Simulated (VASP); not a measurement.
# Dynamics of ZrO2 at finite temperature

Aim: follow ZrO2 in time and read averages from the run. The start is a cell from a database of measured crystal structures.

Program: VASP 6.6.1. Level of theory: PBE; plane waves and PAW (Zr_sv, O). Results are calculated unless marked as measured.

## Step 1: The structure

It takes space group P4_2/nmc (No. 137, tetragonal). Conventional cell: a = 3.596 Å, b = 3.596 Å, c = 5.177 Å, α = 90.00°, β = 90.00°, γ = 90.00°. Zr has 8 O at 2.08 to 2.37 Å nearest. Nearest to O lie 4 Zr at 2.08 to 2.37 Å. Farther neighbours and most contacts between anions are not listed.

As a file:

```
Zr O
1.0
     3.59610    0.00000    0.00000
     0.00000    3.59610    0.00000
     0.00000    0.00000    5.17700
Zr O
2 4
Direct
  0.50000 0.50000 0.50000
  0.00000 0.00000 0.00000
  0.50000 0.00000 0.79700
  0.50000 0.00000 0.29700
  0.00000 0.50000 0.70300
  0.00000 0.50000 0.20300
```

## Step 2: Relax the host

The later steps need the crystal at this functional's own lattice; a raised cutoff keeps the stress reliable while the cell changes.

INCAR

```
SYSTEM = ZrO2
PREC = Accurate
ENCUT = 520
EDIFF = 1E-06
NELM = 120
ISMEAR = 0
SIGMA = 0.1
LREAL = .FALSE.
ALGO = Normal
GGA = PE
NBANDS = 30
LORBIT = 11
LWAVE = .FALSE.
LCHARG = .FALSE.
KPAR = 4
IBRION = 2
NSW = 40
ISIF = 3
EDIFFG = -0.02
POTIM = 0.4
```

POSCAR

```
ZrO2
1.0
    3.5961000000      0.0000000000      0.0000000000
    0.0000000000      3.5961000000      0.0000000000
    0.0000000000      0.0000000000      5.1770000000
Zr O
2 4
Direct
    0.5000000000      0.5000000000      0.5000000000
    0.0000000000      0.0000000000      0.0000000000
    0.5000000000      0.0000000000      0.7970000000
    0.5000000000      0.0000000000      0.2970000000
    0.0000000000      0.5000000000      0.7030000000
    0.0000000000      0.5000000000      0.2030000000
```

KPOINTS

```
Automatic mesh
0
Gamma
5 5 4
0 0 0
```

Potentials, in the order of the species: Zr_sv and O (PBE family, release 64).

On the command line:

```sh
> mpirun -np 4 vasp_std
```

Output:

```text
[banner, memory and clock lines left out]
running    4 mpi-ranks, on    1 nodes
 distrk:  each k-point on    1 cores,    4 groups
 distr:  one band on    1 cores,    1 groups

 POSCAR found type information on POSCAR ZrO
 POSCAR found :  2 types and       6 ions
 LDA part: xc-table for (Slater+PW92), standard interpolation
 POSCAR, INCAR and KPOINTS ok, starting setup
 FFT: planning ... GRIDC
 FFT: planning ... GRID_SOFT
 FFT: planning ... GRID
 WAVECAR not read
 entering main loop
       N       E                     dE             d eps       ncg     rms          rms(c)
DAV:   1     0.444842686300E+03    0.44484E+03   -0.27529E+04  1080   0.164E+03
DAV:   2    -0.406127236059E+02   -0.48546E+03   -0.46881E+03  1438   0.440E+02
DAV:   3    -0.681316532820E+02   -0.27519E+02   -0.27407E+02  1578   0.101E+02
DAV:   4    -0.695186027212E+02   -0.13869E+01   -0.13856E+01  1586   0.182E+01
DAV:   5    -0.695490064520E+02   -0.30404E-01   -0.30402E-01  1380   0.254E+00    0.364E+01
DAV:   6    -0.572262960959E+02    0.12323E+02   -0.64542E+01  1264   0.506E+01    0.150E+01
DAV:   7    -0.573175985376E+02   -0.91302E-01   -0.42888E+00  1508   0.121E+01    0.862E+00
DAV:   8    -0.572980681572E+02    0.19530E-01   -0.43974E-01  1356   0.479E+00    0.878E-01
DAV:   9    -0.572923943683E+02    0.56738E-02   -0.10267E-01  1370   0.168E+00    0.545E-01
DAV:  10    -0.572935053631E+02   -0.11110E-02   -0.23549E-02  1210   0.116E+00    0.312E-01
DAV:  11    -0.572933025497E+02    0.20281E-03   -0.44807E-03  1272   0.477E-01    0.164E-01
DAV:  12    -0.572932332083E+02    0.69341E-04   -0.48771E-04  1242   0.153E-01    0.248E-02
DAV:  13    -0.572932390996E+02   -0.58913E-05   -0.42307E-05  1548   0.437E-02    0.141E-02
DAV:  14    -0.572932396231E+02   -0.52343E-06   -0.12468E-06   862   0.707E-03
   1 F= -.57293240E+02 E0= -.57293240E+02  d E =-.572932E+02
 curvature:   0.00 expect dE= 0.000E+00 dE for cont linesearch  0.000E+00
 trial: gam= 0.00000 g(F)=  0.908E-04 g(S)=  0.108E+00 ort = 0.000E+00 (trialstep = 0.100E+01)
 search vector abs. value=  0.108E+00
 bond charge predicted
       N       E                     dE             d eps       ncg     rms          rms(c)
DAV:   1    -0.578313445850E+02   -0.53811E+00   -0.19067E+01  1128   0.354E+01    0.837E+00
DAV:   2    -0.574171940838E+02    0.41415E+00   -0.19684E+00  1368   0.875E+00    0.342E+00
DAV:   3    -0.572943711825E+02    0.12282E+00   -0.34254E-01  1562   0.421E+00    0.788E-01
DAV:   4    -0.572918295605E+02    0.25416E-02   -0.80540E-02  1602   0.147E+00    0.605E-01
DAV:   5    -0.572958407722E+02   -0.40112E-02   -0.74906E-03  1658   0.337E-01    0.346E-01
DAV:   6    -0.572987873977E+02   -0.29466E-02   -0.82704E-03  1852   0.415E-01    0.546E-02
DAV:   7    -0.572987634675E+02    0.23930E-04   -0.44311E-04  1288   0.114E-01    0.217E-02
DAV:   8    -0.572987663851E+02   -0.29176E-05   -0.20021E-05  1382   0.298E-02    0.439E-03
DAV:   9    -0.572987651887E+02    0.11963E-05   -0.15464E-06   840   0.907E-03    0.259E-03
DAV:  10    -0.572987649556E+02    0.23308E-06   -0.53897E-07   768   0.401E-03
   2 F= -.57298765E+02 E0= -.57298765E+02  d E =-.552533E-02
 trial-energy change:   -0.005525  1 .order   -0.007189   -0.108278    0.093900
 step:   0.5232(harm=  0.5356)  dis= 0.00049  next Energy=   -57.321329 (dE=-0.281E-01)
 bond charge predicted
       N       E                     dE             d eps       ncg     rms          rms(c)
DAV:   1    -0.574471717850E+02   -0.14841E+00   -0.43870E+00  1122   0.168E+01    0.409E+00
DAV:   2    -0.573459068442E+02    0.10126E+00   -0.43768E-01  1236   0.419E+00    0.158E+00
DAV:   3    -0.573195722319E+02    0.26335E-01   -0.79392E-02  1632   0.205E+00    0.377E-01
DAV:   4    -0.573194665974E+02    0.10563E-03   -0.12041E-02  1610   0.569E-01    0.297E-01
DAV:   5    -0.573204825417E+02   -0.10159E-02   -0.16638E-03  1842   0.152E-01    0.156E-01
DAV:   6    -0.573211001424E+02   -0.61760E-03   -0.13262E-03  1862   0.160E-01    0.196E-02
DAV:   7    -0.573211006643E+02   -0.52187E-06   -0.38476E-05  1250   0.363E-02    0.111E-02
DAV:   8    -0.573211046479E+02   -0.39836E-05   -0.47160E-06  1076   0.153E-02    0.163E-03
DAV:   9    -0.573211054442E+02   -0.79625E-06   -0.43160E-07   696   0.530E-03
   3 F= -.57321105E+02 E0= -.57321105E+02  d E =-.278658E-01
 curvature:  -0.27 expect dE=-0.980E-03 dE for cont linesearch -0.115E-07
 trial: gam= 0.03446 g(F)=  0.281E-02 g(S)=  0.849E-03 ort =-0.683E-04 (trialstep = 0.905E+00)
 search vector abs. value=  0.379E-02
 bond charge predicted
       N       E                     dE             d eps       ncg     rms          rms(c)
DAV:   1    -0.573243729579E+02   -0.32683E-02   -0.61116E-01  1080   0.508E+00    0.233E-01
DAV:   2    -0.573244863485E+02   -0.11339E-03   -0.10107E-02  1202   0.628E-01    0.133E-01
DAV:   3    -0.573241367912E+02    0.34956E-03   -0.87209E-04  1398   0.218E-01    0.628E-02
DAV:   4    -0.573241312950E+02    0.54962E-05   -0.10639E-04  1502   0.610E-02    0.367E-02
DAV:   5    -0.573241285675E+02    0.27274E-05   -0.89303E-06  1408   0.226E-02    0.445E-03
DAV:   6    -0.573241282657E+02    0.30180E-06   -0.11184E-06   738   0.735E-03
   4 F= -.57324128E+02 E0= -.57324128E+02  d E =-.302282E-02
 ZBRENT: can't locate minimum, use default step
 trial-energy change:   -0.003023  1 .order   -0.003017   -0.003311   -0.002723
 step:   3.6186(harm=  5.0930)  dis= 0.01897  next Energy=   -57.330427 (dE=-0.932E-02)
 bond charge predicted
       N       E                     dE             d eps       ncg     rms          rms(c)
DAV:   1    -0.573318350946E+02   -0.77065E-02   -0.55087E+00  1080   0.152E+01    0.690E-01
DAV:   2    -0.573329752257E+02   -0.11401E-02   -0.91036E-02  1202   0.188E+00    0.403E-01
DAV:   3    -0.573297877171E+02    0.31875E-02   -0.83629E-03  1378   0.664E-01    0.186E-01
DAV:   4    -0.573297493802E+02    0.38337E-04   -0.98816E-04  1516   0.184E-01    0.116E-01
DAV:   5    -0.573297449306E+02    0.44496E-05   -0.98581E-05  1338   0.666E-02    0.389E-02
DAV:   6    -0.573297409741E+02    0.39565E-05   -0.22422E-05  1298   0.306E-02    0.580E-03
DAV:   7    -0.573297409674E+02    0.66693E-08   -0.13756E-06   830   0.644E-03
   5 F= -.57329741E+02 E0= -.57329741E+02  d E =-.863552E-02
 curvature:  -2.31 expect dE=-0.814E-02 dE for cont linesearch -0.748E-03
 ZBRENT: increasing intervall
 opt :   9.0465  next Energy=   -57.325429 (dE=-0.432E-02)
 bond charge predicted
       N       E                     dE             d eps       ncg     rms          rms(c)
DAV:   1    -0.573332333352E+02   -0.34924E-02   -0.22083E+01  1080   0.305E+01    0.136E+00
DAV:   2    -0.573389313968E+02   -0.56981E-02   -0.36964E-01  1200   0.380E+00    0.829E-01
DAV:   3    -0.573261158537E+02    0.12816E-01   -0.37291E-02  1348   0.135E+00    0.381E-01
DAV:   4    -0.573257386164E+02    0.37724E-03   -0.48016E-03  1564   0.415E-01    0.259E-01
DAV:   5    -0.573257264600E+02    0.12156E-04   -0.37412E-04  1384   0.124E-01    0.121E-01
DAV:   6    -0.573257245665E+02    0.18935E-05   -0.77690E-05  1350   0.679E-02    0.128E-02
DAV:   7    -0.573257252631E+02   -0.69662E-06   -0.48015E-06  1202   0.143E-02
   6 F= -.57325725E+02 E0= -.57325725E+02  d E =-.461982E-02
 curvature:  13.30 expect dE= 0.265E+00 dE for cont linesearch  0.251E-01
 ZBRENT: bracketing found
 ZBRENT: interpolating
 opt :   5.2097  next Energy=   -57.330622 (dE=-0.952E-02)
 bond charge predicted
       N       E                     dE             d eps       ncg     rms          rms(c)
DAV:   1    -0.573361974617E+02   -0.10473E-01   -0.10973E+01  1080   0.215E+01    0.995E-01
DAV:   2    -0.573373491485E+02   -0.11517E-02   -0.18593E-01  1182   0.271E+00    0.573E-01
DAV:   3    -0.573310123124E+02    0.63368E-02   -0.14629E-02  1398   0.907E-01    0.308E-01
DAV:   4    -0.573307168703E+02    0.29544E-03   -0.27279E-03  1426   0.333E-01    0.163E-01
DAV:   5    -0.573307391955E+02   -0.22325E-04   -0.25065E-04  1432   0.956E-02    0.634E-02
DAV:   6    -0.573307470208E+02   -0.78253E-05   -0.37492E-05  1290   0.444E-02    0.806E-03
DAV:   7    -0.573307476463E+02   -0.62547E-06   -0.15606E-06   890   0.958E-03
   7 F= -.57330748E+02 E0= -.57330748E+02  d E =-.964220E-02
 curvature:  -0.47 expect dE=-0.295E-02 dE for cont linesearch -0.412E-09
 trial: gam= 1.75027 g(F)=  0.135E-02 g(S)=  0.496E-02 ort = 0.183E-05 (trialstep = 0.373E+00)
 search vector abs. value=  0.179E-01
 bond charge predicted
       N       E                     dE             d eps       ncg     rms          rms(c)
DAV:   1    -0.573326939131E+02   -0.19469E-02   -0.53396E-01  1080   0.454E+00    0.197E-01
DAV:   2    -0.573330490923E+02   -0.35518E-03   -0.10064E-02  1338   0.594E-01    0.887E-02
DAV:   3    -0.573328764719E+02    0.17262E-03   -0.50604E-04  1478   0.163E-01    0.552E-02
DAV:   4    -0.573328622671E+02    0.14205E-04   -0.10986E-04  1662   0.599E-02    0.396E-02
DAV:   5    -0.573328625088E+02   -0.24173E-06   -0.96790E-06  1502   0.177E-02
   8 F= -.57332863E+02 E0= -.57332863E+02  d E =-.211486E-02
 ZBRENT: can't locate minimum, use default step
 trial-energy change:   -0.002115  1 .order   -0.002134   -0.002357   -0.001911
 step:   1.4925(harm=  1.9712)  dis= 0.01909  next Energy=   -57.336973 (dE=-0.622E-02)
 bond charge predicted
       N       E                     dE             d eps       ncg     rms          rms(c)
DAV:   1    -0.573346736100E+02   -0.18113E-02   -0.47980E+00  1080   0.136E+01    0.579E-01
DAV:   2    -0.573378690158E+02   -0.31954E-02   -0.88646E-02  1330   0.177E+00    0.266E-01
DAV:   3    -0.573363148591E+02    0.15542E-02   -0.48742E-03  1468   0.495E-01    0.162E-01
DAV:   4    -0.573362281034E+02    0.86756E-04   -0.89809E-04  1662   0.169E-01    0.117E-01
DAV:   5    -0.573362532343E+02   -0.25131E-04   -0.11748E-04  1656   0.614E-02    0.158E-02
DAV:   6    -0.573362494948E+02    0.37395E-05   -0.50813E-05  1704   0.431E-02    0.112E-02
DAV:   7    -0.573362488233E+02    0.67147E-06   -0.64403E-06  1224   0.136E-02
   9 F= -.57336249E+02 E0= -.57336249E+02  d E =-.550118E-02
 curvature:  -2.55 expect dE=-0.922E-03 dE for cont linesearch -0.143E-03
 ZBRENT: extrapolating
 opt :   1.7658  next Energy=   -57.336386 (dE=-0.564E-02)
 bond charge predicted
       N       E                     dE             d eps       ncg     rms          rms(c)
DAV:   1    -0.573363029879E+02   -0.53493E-04   -0.28665E-01  1080   0.333E+00    0.144E-01
DAV:   2    -0.573364925921E+02   -0.18960E-03   -0.54197E-03  1324   0.435E-01    0.646E-02
DAV:   3    -0.573364028769E+02    0.89715E-04   -0.27891E-04  1498   0.119E-01    0.410E-02
DAV:   4    -0.573363941406E+02    0.87363E-05   -0.60523E-05  1654   0.451E-02    0.295E-02
DAV:   5    -0.573363935536E+02    0.58701E-06   -0.49673E-06  1214   0.131E-02
  10 F= -.57336394E+02 E0= -.57336394E+02  d E =-.564591E-02
 curvature:  -2.44 expect dE=-0.295E-03 dE for cont linesearch -0.201E-05
 ZBRENT: extrapolating
 opt :   1.8043  next Energy=   -57.336396 (dE=-0.565E-02)
 bond charge predicted
       N       E                     dE             d eps       ncg     rms          rms(c)
DAV:   1    -0.573363895303E+02    0.46104E-05   -0.55783E-03  1080   0.461E-01    0.198E-02
DAV:   2    -0.573363929157E+02   -0.33855E-05   -0.97271E-05  1292   0.583E-02    0.815E-03
DAV:   3    -0.573363916363E+02    0.12794E-05   -0.56953E-06  1298   0.165E-02    0.558E-03
DAV:   4    -0.573363913249E+02    0.31141E-06   -0.81302E-07   656   0.629E-03
  11 F= -.57336391E+02 E0= -.57336391E+02  d E =-.564368E-02
 curvature:  -2.77 expect dE=-0.398E-03 dE for cont linesearch -0.182E-05
 ZBRENT: bracketing found
 ZBRENT: accuracy reached
 trial: gam=-0.02171 g(F)=  0.243E-06 g(S)=  0.143E-03 ort =-0.109E-03 (trialstep = 0.659E+00)
 search vector abs. value=  0.157E-03
 bond charge predicted
       N       E                     dE             d eps       ncg     rms          rms(c)
DAV:   1    -0.573367320894E+02   -0.34045E-03   -0.11639E-02  1116   0.863E-01    0.190E-01
DAV:   2    -0.573365021960E+02    0.22989E-03   -0.10326E-03  1284   0.203E-01    0.749E-02
DAV:   3    -0.573364350871E+02    0.67109E-04   -0.16771E-04  1610   0.976E-02    0.199E-02
DAV:   4    -0.573364351167E+02   -0.29604E-07   -0.28556E-05  1582   0.294E-02    0.151E-02
DAV:   5    -0.573364391207E+02   -0.40040E-05   -0.42741E-06  1150   0.790E-03    0.714E-03
DAV:   6    -0.573364423659E+02   -0.32452E-05   -0.38066E-06  1296   0.858E-03    0.142E-03
DAV:   7    -0.573364425116E+02   -0.14573E-06   -0.28371E-07   558   0.297E-03
  12 F= -.57336443E+02 E0= -.57336443E+02  d E =-.511867E-04
 trial-energy change:   -0.000051  1 .order   -0.000050   -0.000096   -0.000003
 step:   0.6822(harm=  0.6822)  dis= 0.00016  next Energy=   -57.336441 (dE=-0.498E-04)
 reached required accuracy - stopping structural energy minimisation
```

It took 99 s on 4 MPI ranks of AMD EPYC 7R43, shared host; peak memory 0.64 GiB.

The logs omit lines about the potential files and the build; timing stands in the text.

Parts of OUTCAR (step 2):

```text
ion  position               nearest neighbor table
   1  0.500  0.500  0.500-   4 2.08   5 2.08   4 2.08   5 2.08   3 2.37   3 2.37   6 2.37   6 2.37
                             2 3.63   2 3.63   2 3.63   2 3.63   2 3.63   2 3.63   2 3.63   2 3.63
   2  0.000  0.000  0.000-   3 2.08   6 2.08   6 2.08   3 2.08   5 2.37   5 2.37   4 2.37   4 2.37
                             1 3.63   1 3.63   1 3.63   1 3.63   1 3.63   1 3.63   1 3.63   1 3.63
   3  0.500  0.000  0.797-   2 2.08   2 2.08   1 2.37   1 2.37
   4  0.500  0.000  0.297-   1 2.08   1 2.08   2 2.37   2 2.37
   5  0.000  0.500  0.703-   1 2.08   1 2.08   2 2.37   2 2.37
   6  0.000  0.500  0.203-   2 2.08   2 2.08   1 2.37   1 2.37

  LATTYP: Found a simple tetragonal cell.
 ALAT       =     3.5961000000
 C/A-ratio  =     1.4396151386

 Subroutine GETGRP returns: Found 16 space group operations
 (whereof  8 operations were pure point group operations)

The static configuration has the point symmetry D_2d.
 The point group associated with its full space group is D_4h.

 Found     18 irreducible k-points:

   k-points           NKPTS =     18   k-points in BZ     NKDIM =     18   number of bands    NBANDS=     30

   dimension x,y,z NGX =    28 NGY =   28 NGZ =   40
   dimension x,y,z NGXF=    56 NGYF=   56 NGZF=   80

   ENCUT  =  520.0 eV  38.22 Ry    6.18 a.u.   6.69  6.69  9.63*2*pi/ulx,y,z

   NELECT =      48.0000    total number of electrons

 k-points in reciprocal lattice and weights: Automatic mesh
   0.00000000  0.00000000  0.00000000       0.010
   0.20000000  0.00000000  0.00000000       0.040
   0.40000000  0.00000000  0.00000000       0.040
   0.20000000  0.20000000  0.00000000       0.040
   0.40000000  0.20000000  0.00000000       0.080
   0.40000000  0.40000000  0.00000000       0.040
   0.00000000  0.00000000  0.25000000       0.020
   0.20000000  0.00000000  0.25000000       0.080
   0.40000000  0.00000000  0.25000000       0.080
[...]
0.40000000  0.20000000  0.50000000       0.080
   0.40000000  0.40000000  0.50000000       0.040

 average (electrostatic) potential at core
       1 -76.4284       2 -76.4284       3 -67.2699       4 -67.2699       5 -67.2699
       6 -67.2699

 E-fermi :   6.6211

 k-point     1 :       0.0000    0.0000    0.0000
  band No.  band energies     occupation
    ...
     20       4.6976      2.00000
     21       5.1945      2.00000
     22       5.8705      2.00000
     23       5.9373      2.00000
     24       5.9373      2.00000
     25      10.0550      0.00000
     26      10.5754      0.00000
     27      11.1802      0.00000
     28      11.4247      0.00000
     29      12.5403      0.00000
    ...

 k-point     2 :       0.2000    0.0000    0.0000
  band No.  band energies     occupation
    ...
     20       4.4813      2.00000
     21       5.2717      2.00000
     22       5.3021      2.00000
     23       5.7633      2.00000
     24       5.9536      2.00000
     25      10.6165      0.00000
     26      10.7210      0.00000
     27      11.1166      0.00000
     28      11.2353      0.00000
     29      12.7853      0.00000
    ...

 k-point     3 :       0.4000    0.0000    0.0000
  band No.  band energies     occupation
    ...
     20       4.1445      2.00000
     21       4.3501      2.00000
     22       5.0153      2.00000
     23       5.8084      2.00000
     24       5.9745      2.00000
     25      10.5024      0.00000
     26      10.5604      0.00000
     27      11.2605      0.00000
     28      11.3523      0.00000
     29      12.3416      0.00000
    ...

  Total        0.0321459      0.0321459     -0.0261480      0.0000000      0.0000000      0.0000000
  in kB        0.7431706      0.7431706     -0.6045075      0.0000000      0.0000000      0.0000000
  external PRESSURE =       0.2939446 kB  Pullay stress =       0.0000000 kB

  energy-cutoff  :      520.00
  volume of cell :       69.30
      direct lattice vectors                 reciprocal lattice vectors
     3.622140901  0.000000000 -0.000000000     0.276079818  0.000000000  0.000000000
     0.000000000  3.622140901  0.000000000     0.000000000  0.276079818  0.000000000
    -0.000000000  0.000000000  5.282224000     0.000000000  0.000000000  0.189314198

 POSITION                                       TOTAL-FORCE (eV/Angst)
 -----------------------------------------------------------------------------------
      1.81107      1.81107      2.64111        -0.000000     -0.000000      0.000000
      3.62214      0.00000      0.00000         0.000000      0.000000      0.000000
      1.81107      3.62214      4.26113         0.000000     -0.000000     -0.004445
      1.81107      3.62214      1.62002         0.000000     -0.000000     -0.004445
     -0.00000      1.81107      3.66221        -0.000000     -0.000000      0.004445
     -0.00000      1.81107      1.02110        -0.000000      0.000000      0.004445
 -----------------------------------------------------------------------------------
    total drift:                                0.000000      0.000000     -0.000000

  FREE ENERGIE OF THE ION-ELECTRON SYSTEM (eV)
  ---------------------------------------------------
  free  energy   TOTEN  =       -57.3364425116 eV

  energy  without entropy=      -57.3364425116  energy(sigma->0) =      -57.33644251

 reached required accuracy - stopping structural energy minimisation

 total charge
# of ion       s       p       d       tot
------------------------------------------
    1        2.175   6.045   1.368   9.588
    2        2.175   6.045   1.368   9.588
    3        1.566   3.522   0.000   5.088
    4        1.566   3.522   0.000   5.088
    5        1.566   3.522   0.000   5.088
    6        1.566   3.522   0.000   5.088
--------------------------------------------------
tot         10.615  26.179   2.735  39.529

[... 3 further parts left out ...]
```

The gap is read on the k-mesh alone, so it is an upper bound where the band edges lie off the mesh. The run keeps the 16 symmetry operations of its start, so it cannot find a distortion of lower symmetry.

[end of part 1 of 3]

[Lines on the potential files, build, host, timing and source positions are cut from VASP's logs without a mark.]

[Logs are printed without paths, hosts, clocks, repeated set-up lines and the standing remarks that a program may print on its own settings, such as how far it seeks lower states.]

[Hosts, paths, dates, database ids (printed as entryN), source tags and the programs' standing remarks are cut or masked in the printed files.]

[Runs that stopped without an error message from VASP are left out.]
